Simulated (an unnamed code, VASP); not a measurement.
# Mn3AgP in two plane-wave programs, part 2 of 2

Wanted: the spread between two codes on one cell, functional and k mesh. The two relaxations start from unlike cells of this crystal (the structure described is the unnamed code's start), so only their ends are compared.

VASP 6.6.1 and the unnamed code.

So far: Set-up; the unnamed code: relaxation of cell and atoms, revPBE.

The structure was built from a prototype and need not be the compound's stable phase.

## 3. VASP: relaxation of cell and atoms, revPBE

Level of this step: revPBE, spin-polarised from a ferromagnetic start; plane waves and PAW (Ag, Mn_pv, P) (VASP).

Its own start cell and the same functional, mesh and smearing now go to VASP, with its own data sets.

Lines of VASP's logs that name or quote its potential files are left out.

The input, INCAR:

```
SYSTEM = Mn3AgP
PREC = Accurate
ENCUT = 500
EDIFF = 1E-07
NELM = 200
ISMEAR = -1
SIGMA = 0.05
LREAL = .FALSE.
ALGO = Normal
GGA = RE
NBANDS = 42
ISPIN = 2
MAGMOM = -0.03 3.06 3.06 3.06 -0.1
LASPH = .TRUE.
LMAXMIX = 4
LORBIT = 11
LWAVE = .FALSE.
LCHARG = .FALSE.
ISIF = 3
IBRION = 2
NSW = 80
EDIFFG = -0.005
GGA_COMPAT = .FALSE.
NELMIN = 4
KPAR = 2
```

The input, POSCAR:

```
Mn3AgP
1.0
    4.4004394727      0.0000000000      0.0000000000
    0.0000000000      4.4004394727      0.0000000000
    0.0000000000      0.0000000000      4.4004394727
Ag Mn P
1 3 1
Direct
    0.0000000000      0.0000000000      0.0000000000
    0.5000001183      0.5000001183      0.0000000000
    0.5000001183      0.0000000000      0.5000001183
    0.0000000000      0.5000001183      0.5000001183
    0.5000001183      0.5000001183      0.5000001183
```

The input, KPOINTS:

```
Automatic mesh
0
Gamma
5 5 5
0 0 0
```

Potentials, in the order of the species: Ag, Mn_pv and P (PBE family, release 64).

Command:

```bash
$ mpirun -np 2 vasp_std
```

Numbers of over 12 decimals in the logs are rounded to 6 here.

What it wrote:

```text
[banner, memory and clock lines left out]
running    2 mpi-ranks, on    1 nodes
 distrk:  each k-point on    1 cores,    2 groups
 distr:  one band on    1 cores,    1 groups

 POSCAR found type information on POSCAR AgMnP
 POSCAR found :  3 types and       5 ions
|                                                                             |
|               ----> ADVICE to this user running VASP <----                  |
|                                                                             |
|     You enforced a specific xc type in the INCAR file but a different       |
|     [... a line on the potential file left out ...]
|     I HOPE YOU KNOW WHAT YOU ARE DOING!                                     |
|                                                                             |

 LDA part: xc-table for (Slater+PW92), standard interpolation
 POSCAR, INCAR and KPOINTS ok, starting setup
 FFT: planning ... GRIDC
 FFT: planning ... GRID_SOFT
 FFT: planning ... GRID
 WAVECAR not read
 entering main loop
       N       E                     dE             d eps       ncg     rms          rms(c)
DAV:   1     0.597394633850E+03    0.59739E+03   -0.28969E+04  1752   0.146E+03
DAV:   2     0.957355411881E+00   -0.59644E+03   -0.56683E+03  1680   0.432E+02
DAV:   3    -0.354515138852E+02   -0.36409E+02   -0.35068E+02  1862   0.121E+02
DAV:   4    -0.362738944974E+02   -0.82238E+00   -0.81831E+00  1818   0.175E+01
DAV:   5    -0.362889902596E+02   -0.15096E-01   -0.15093E-01  1906   0.256E+00    0.207E+01
DAV:   6    -0.339641307347E+02    0.23249E+01   -0.30973E+01  1828   0.485E+01    0.188E+01
DAV:   7    -0.323022269743E+02    0.16619E+01   -0.82586E+00  1888   0.351E+01    0.853E+00
DAV:   8    -0.323382879775E+02   -0.36061E-01   -0.46415E-01  1736   0.460E+00    0.412E+00
DAV:   9    -0.323262481239E+02    0.12040E-01   -0.80024E-02  1820   0.224E+00    0.155E+00
DAV:  10    -0.323237515266E+02    0.24966E-02   -0.17150E-02  1812   0.124E+00    0.483E-01
DAV:  11    -0.323246781833E+02   -0.92666E-03   -0.27506E-03  1868   0.333E-01    0.172E-01
DAV:  12    -0.323246708377E+02    0.73456E-05   -0.38228E-04  1796   0.170E-01    0.102E-01
DAV:  13    -0.323247012017E+02   -0.30364E-04   -0.75658E-05  1750   0.503E-02    0.606E-02
DAV:  14    -0.323247027687E+02   -0.15670E-05   -0.19879E-05  1732   0.366E-02    0.232E-02
DAV:  15    -0.323247036222E+02   -0.85358E-06   -0.42941E-06  1690   0.123E-02    0.515E-03
DAV:  16    -0.323247036631E+02   -0.40870E-07   -0.73814E-07  1670   0.434E-03
   1 F= -.32324704E+02 E0= -.32315302E+02  d E =-.323247E+02  mag=     9.8508
 curvature:   0.00 expect dE= 0.000E+00 dE for cont linesearch  0.000E+00
 trial: gam= 0.00000 g(F)=  0.000E+00 g(S)=  0.440E-03 ort = 0.000E+00 (trialstep = 0.100E+01)
 search vector abs. value=  0.440E-03
 bond charge predicted
       N       E                     dE             d eps       ncg     rms          rms(c)
DAV:   1    -0.323404387544E+02   -0.15735E-01   -0.17810E-01  1724   0.391E+00    0.116E+00
DAV:   2    -0.323296118346E+02    0.10827E-01   -0.86882E-02  1776   0.286E+00    0.113E+00
DAV:   3    -0.323250955167E+02    0.45163E-02   -0.11525E-02  1772   0.126E+00    0.238E-01
DAV:   4    -0.323249739024E+02    0.12161E-03   -0.69589E-04  1738   0.137E-01    0.117E-01
DAV:   5    -0.323248925880E+02    0.81314E-04   -0.12184E-04  1804   0.100E-01    0.509E-02
DAV:   6    -0.323248677947E+02    0.24793E-04   -0.29807E-05  1780   0.413E-02    0.196E-02
DAV:   7    -0.323248665299E+02    0.12648E-05   -0.32982E-06  1706   0.112E-02    0.845E-03
DAV:   8    -0.323248668727E+02   -0.34275E-06   -0.61636E-07  1548   0.538E-03    0.401E-03
DAV:   9    -0.323248670631E+02   -0.19041E-06   -0.78686E-08   954   0.228E-03    0.159E-03
DAV:  10    -0.323248671828E+02   -0.11972E-06   -0.20583E-08   858   0.111E-03    0.534E-04
DAV:  11    -0.323248672390E+02   -0.56157E-07   -0.41848E-09   858   0.464E-04
   2 F= -.32324867E+02 E0= -.32315253E+02  d E =-.163576E-03  mag=     9.8715
 trial-energy change:   -0.000164  1 .order   -0.000177   -0.000440    0.000085
 step:   0.8140(harm=  0.8381)  dis= 0.00000  next Energy=   -32.324875 (dE=-0.172E-03)
 reached required accuracy - stopping structural energy minimisation
```

From OUTCAR (step 3):

```text
ion  position               nearest neighbor table
   1  0.000  0.000  0.000-   2 3.11   3 3.11   4 3.11   4 3.11   3 3.11   4 3.11   2 3.11   3 3.11
                             2 3.11   3 3.11   4 3.11   2 3.11
   2  0.500  0.500  0.000-   5 2.20   5 2.20   3 3.11   4 3.11   1 3.11   4 3.11   3 3.11   1 3.11
                             3 3.11   1 3.11   4 3.11   3 3.11   4 3.11   1 3.11
   3  0.500  0.000  0.500-   5 2.20   5 2.20   2 3.11   4 3.11   1 3.11   4 3.11   2 3.11   1 3.11
                             2 3.11   1 3.11   4 3.11   2 3.11   4 3.11   1 3.11
   4  0.000  0.500  0.500-   5 2.20   5 2.20   2 3.11   3 3.11   1 3.11   3 3.11   2 3.11   1 3.11
                             2 3.11   1 3.11   3 3.11   2 3.11   3 3.11   1 3.11
   5  0.500  0.500  0.500-   2 2.20   3 2.20   4 2.20   2 2.20   3 2.20   4 2.20

  LATTYP: Found a simple cubic cell.
 ALAT       =     4.4004394727

 Subroutine GETGRP returns: Found 48 space group operations
 (whereof 48 operations were pure point group operations)

The static configuration has the point symmetry O_h .

 Found     10 irreducible k-points:

   k-points           NKPTS =     10   k-points in BZ     NKDIM =     10   number of bands    NBANDS=     42

   dimension x,y,z NGX =    32 NGY =   32 NGZ =   32
   dimension x,y,z NGXF=    64 NGYF=   64 NGZF=   64

   ENCUT  =  500.0 eV  36.75 Ry    6.06 a.u.   8.02  8.02  8.02*2*pi/ulx,y,z

   NELECT =      55.0000    total number of electrons

 k-points in reciprocal lattice and weights: Automatic mesh
   0.00000000  0.00000000  0.00000000       0.008
   0.20000000  0.00000000  0.00000000       0.048
   0.40000000  0.00000000  0.00000000       0.048
   0.20000000  0.20000000  0.00000000       0.096
   0.40000000  0.20000000  0.00000000       0.192
   0.40000000  0.40000000  0.00000000       0.096
   0.20000000  0.20000000  0.20000000       0.064
   0.40000000  0.20000000  0.20000000       0.192
   0.40000000  0.40000000  0.20000000       0.192
   0.40000000  0.40000000  0.40000000       0.064

 average (electrostatic) potential at core
       1 -72.3340       2 -68.1191       3 -68.1191       4 -68.1191       5 -82.0842

 E-fermi :   6.6203

 spin component 1
 k-point     1 :       0.0000    0.0000    0.0000
  band No.  band energies     occupation
    ...
     29       5.0483      1.00000
     30       5.2291      1.00000
     31       5.4235      1.00000
     32       5.4235      1.00000
     33       5.4235      1.00000
     34       8.7605      0.00000
     35      10.2578      0.00000
     36      10.2578      0.00000
     37      11.3902      0.00000
     38      11.3902      0.00000
    ...

 k-point     2 :       0.2000    0.0000    0.0000
  band No.  band energies     occupation
    ...
     29       5.0354      1.00000
     30       5.1368      1.00000
     31       5.4237      1.00000
     32       5.6985      1.00000
     33       5.6985      1.00000
     34       8.9872      0.00000
     35       9.7173      0.00000
     36      10.2897      0.00000
     37      11.3601      0.00000
     38      11.3601      0.00000
    ...

 k-point     3 :       0.4000    0.0000    0.0000
  band No.  band energies     occupation
    ...
     29       4.9107      1.00000
     30       5.0157      1.00000
     31       5.4240      1.00000
     32       6.2411      0.99949
     33       6.2411      0.99949
     34       8.7983      0.00000
     35       9.5509      0.00000
     36      10.3656      0.00000
     37      10.9365      0.00000
     38      10.9365      0.00000
    ...

 k-point     4 :       0.2000    0.2000    0.0000
  band No.  band energies     occupation
    ...
     29       5.0564      1.00000
     30       5.1254      1.00000
     31       5.2857      1.00000
     32       5.8788      1.00000
     33       6.0704      0.99998
     34       9.0618      0.00000
     35       9.5269      0.00000
     36      10.3410      0.00000
     37      11.2560      0.00000
     38      11.5209      0.00000
    ...

 k-point     5 :       0.4000    0.2000    0.0000
  band No.  band energies     occupation
    ...
     29       4.9950      1.00000
     30       5.0691      1.00000
     31       5.2044      1.00000
     32       6.0805      0.99998
     33       6.6159      0.52169
     34       8.3913      0.00000
     35       9.4857      0.00000
     36      10.7598      0.00000
     37      11.0810      0.00000
     38      11.3204      0.00000
    ...

 k-point     6 :       0.4000    0.4000    0.0000
  band No.  band energies     occupation
    ...
     28       4.9340      1.00000
     29       4.9701      1.00000
     30       4.9797      1.00000
     31       5.4702      1.00000
     32       5.9284      1.00000
     33       6.8910      0.00443
     34       7.1683      0.00002
     35       9.8695      0.00000
     36      11.4496      0.00000
     37      11.4799      0.00000
    ...

  Total       -0.0238264     -0.0238264     -0.0238264     -0.0000000     -0.0000000      0.0000000
  in kB       -0.4464074     -0.4464074     -0.4464074     -0.0000000     -0.0000000      0.0000000
  external PRESSURE =      -0.4464074 kB  Pullay stress =       0.0000000 kB

  energy-cutoff  :      500.00
  volume of cell :       85.51
      direct lattice vectors                 reciprocal lattice vectors
     4.405674327 -0.000000000  0.000000000     0.226980009  0.000000000 -0.000000000
    -0.000000000  4.405674327 -0.000000000     0.000000000  0.226980009 -0.000000000
     0.000000000  0.000000000  4.405674327    -0.000000000  0.000000000  0.226980009

 POSITION                                       TOTAL-FORCE (eV/Angst)
 -----------------------------------------------------------------------------------
      0.00000      0.00000      0.00000         0.000000      0.000000      0.000000
      2.20284      2.20284     -0.00000         0.000000      0.000000      0.000000
      2.20284     -0.00000      2.20284        -0.000000      0.000000      0.000000
      0.00000      2.20284      2.20284        -0.000000      0.000000      0.000000
      2.20284      2.20284      2.20284        -0.000000      0.000000      0.000000
 -----------------------------------------------------------------------------------
    total drift:                               -0.000868     -0.000868     -0.000868

  FREE ENERGIE OF THE ION-ELECTRON SYSTEM (eV)
  ---------------------------------------------------
  free  energy   TOTEN  =       -32.3248672390 eV

  energy  without entropy=      -32.3056390208  energy(sigma->0) =      -32.31525313

 reached required accuracy - stopping structural energy minimisation

 total charge
# of ion       s       p       d       tot
------------------------------------------
    1        0.379   0.254   9.105   9.738
    2        0.266   6.241   5.070  11.577
    3        0.266   6.241   5.070  11.577
    4        0.266   6.241   5.070  11.577
    5        1.031   1.638   0.000   2.669
--------------------------------------------------
tot          2.207  20.614  24.316  47.138

 magnetization (x)
# of ion       s       p       d       tot
------------------------------------------
    1       -0.073  -0.056   0.106  -0.023
    2        0.020   0.012   3.266   3.298
    3        0.020   0.012   3.266   3.298
    4        0.020   0.012   3.266   3.298
    5       -0.020  -0.103   0.000  -0.123
--------------------------------------------------
tot         -0.032  -0.124   9.904   9.748

[... 6 further parts left out ...]
```

CONTCAR:

```
Mn3AgP
   1.00000000000000
     4.4056743267292617   -0.0000000000000000    0.0000000000000000
    -0.0000000000000000    4.4056743267292617   -0.0000000000000000
     0.0000000000000000    0.0000000000000000    4.4056743267292617
  Ag              Mn              P
     1     3     1
Direct
     0.0000000000000000    0.0000000000000000    0.0000000000000000
     0.5000001183000009    0.5000001183000009    0.0000000000000000
     0.5000001183000009    0.0000000000000000    0.5000001183000009
     0.0000000000000000    0.5000001183000009    0.5000001183000009
     0.5000001183000009    0.5000001183000009    0.5000001183000009
```

The magnetic state follows from one typed start and may not be the lowest. The run keeps the 48 symmetry operations of its start, so it cannot find a distortion of lower symmetry.

## 4. Differences

Known differences besides the potentials themselves: VASP starts from the moments at which the unnamed code ended; the data sets hold 69 valence electrons in the unnamed code (on its default PAW (the set named soft_2) files) and 55 in VASP; the cutoff is 420 eV in the unnamed code and 500 eV in VASP; the unnamed code makes its cores anew for this functional, VASP keeps those of its PBE data sets; the unnamed code adds a Pulay correction to the stress that steers its cell, VASP none; site moments are counted in spheres of each program's own size. Total energies have different zeros and are not compared.

The two programs side by side:

| quantity | unnamed code | VASP | difference |
| --- | --- | --- | --- |
| volume (Å³) | 85.45 | 85.51 | -0.08 % |
| edge a after relaxation, in the typed setting (Å) | 4.404 | 4.406 | -0.03 % |
| total moment (μB) | 9.86 | 9.87 | -0.01 |
| moment on Mn2 (μB) | 3.06 | 3.30 | -0.24 |
| moment on Mn3 (μB) | 3.06 | 3.30 | -0.24 |
| moment on Mn4 (μB) | 3.06 | 3.30 | -0.24 |
| moment on P5 (μB) | -0.10 | -0.12 | +0.02 |

## 5. Summary of results

```
difference in volume (relaxation of cell and atoms, revPBE) : -0.079 %
```

In words: The difference in volume is -0.079 % (relaxation of cell and atoms, revPBE), within the 1.2 % picked in this series as the mark of a large difference, as far as the stopping tolerances let one tell. The data sets hold unlike numbers of valence electrons (69 in the unnamed code and 55 in VASP), so part of the differences may come from the potentials. How closely two codes agree says nothing of how well the functional describes the real material.

[Lines on the potential files, build, host, timing and source positions are cut from VASP's logs without a mark.]

[Logs are printed without paths, hosts, clocks, repeated set-up lines and the standing remarks that a program may print on its own settings, such as how far it seeks lower states.]

[Hosts, paths, dates, database ids (printed as entryN), source tags and the programs' standing remarks are cut or masked in the printed files.]

[VASP runs that did not converge can be left out without a line of their own.]
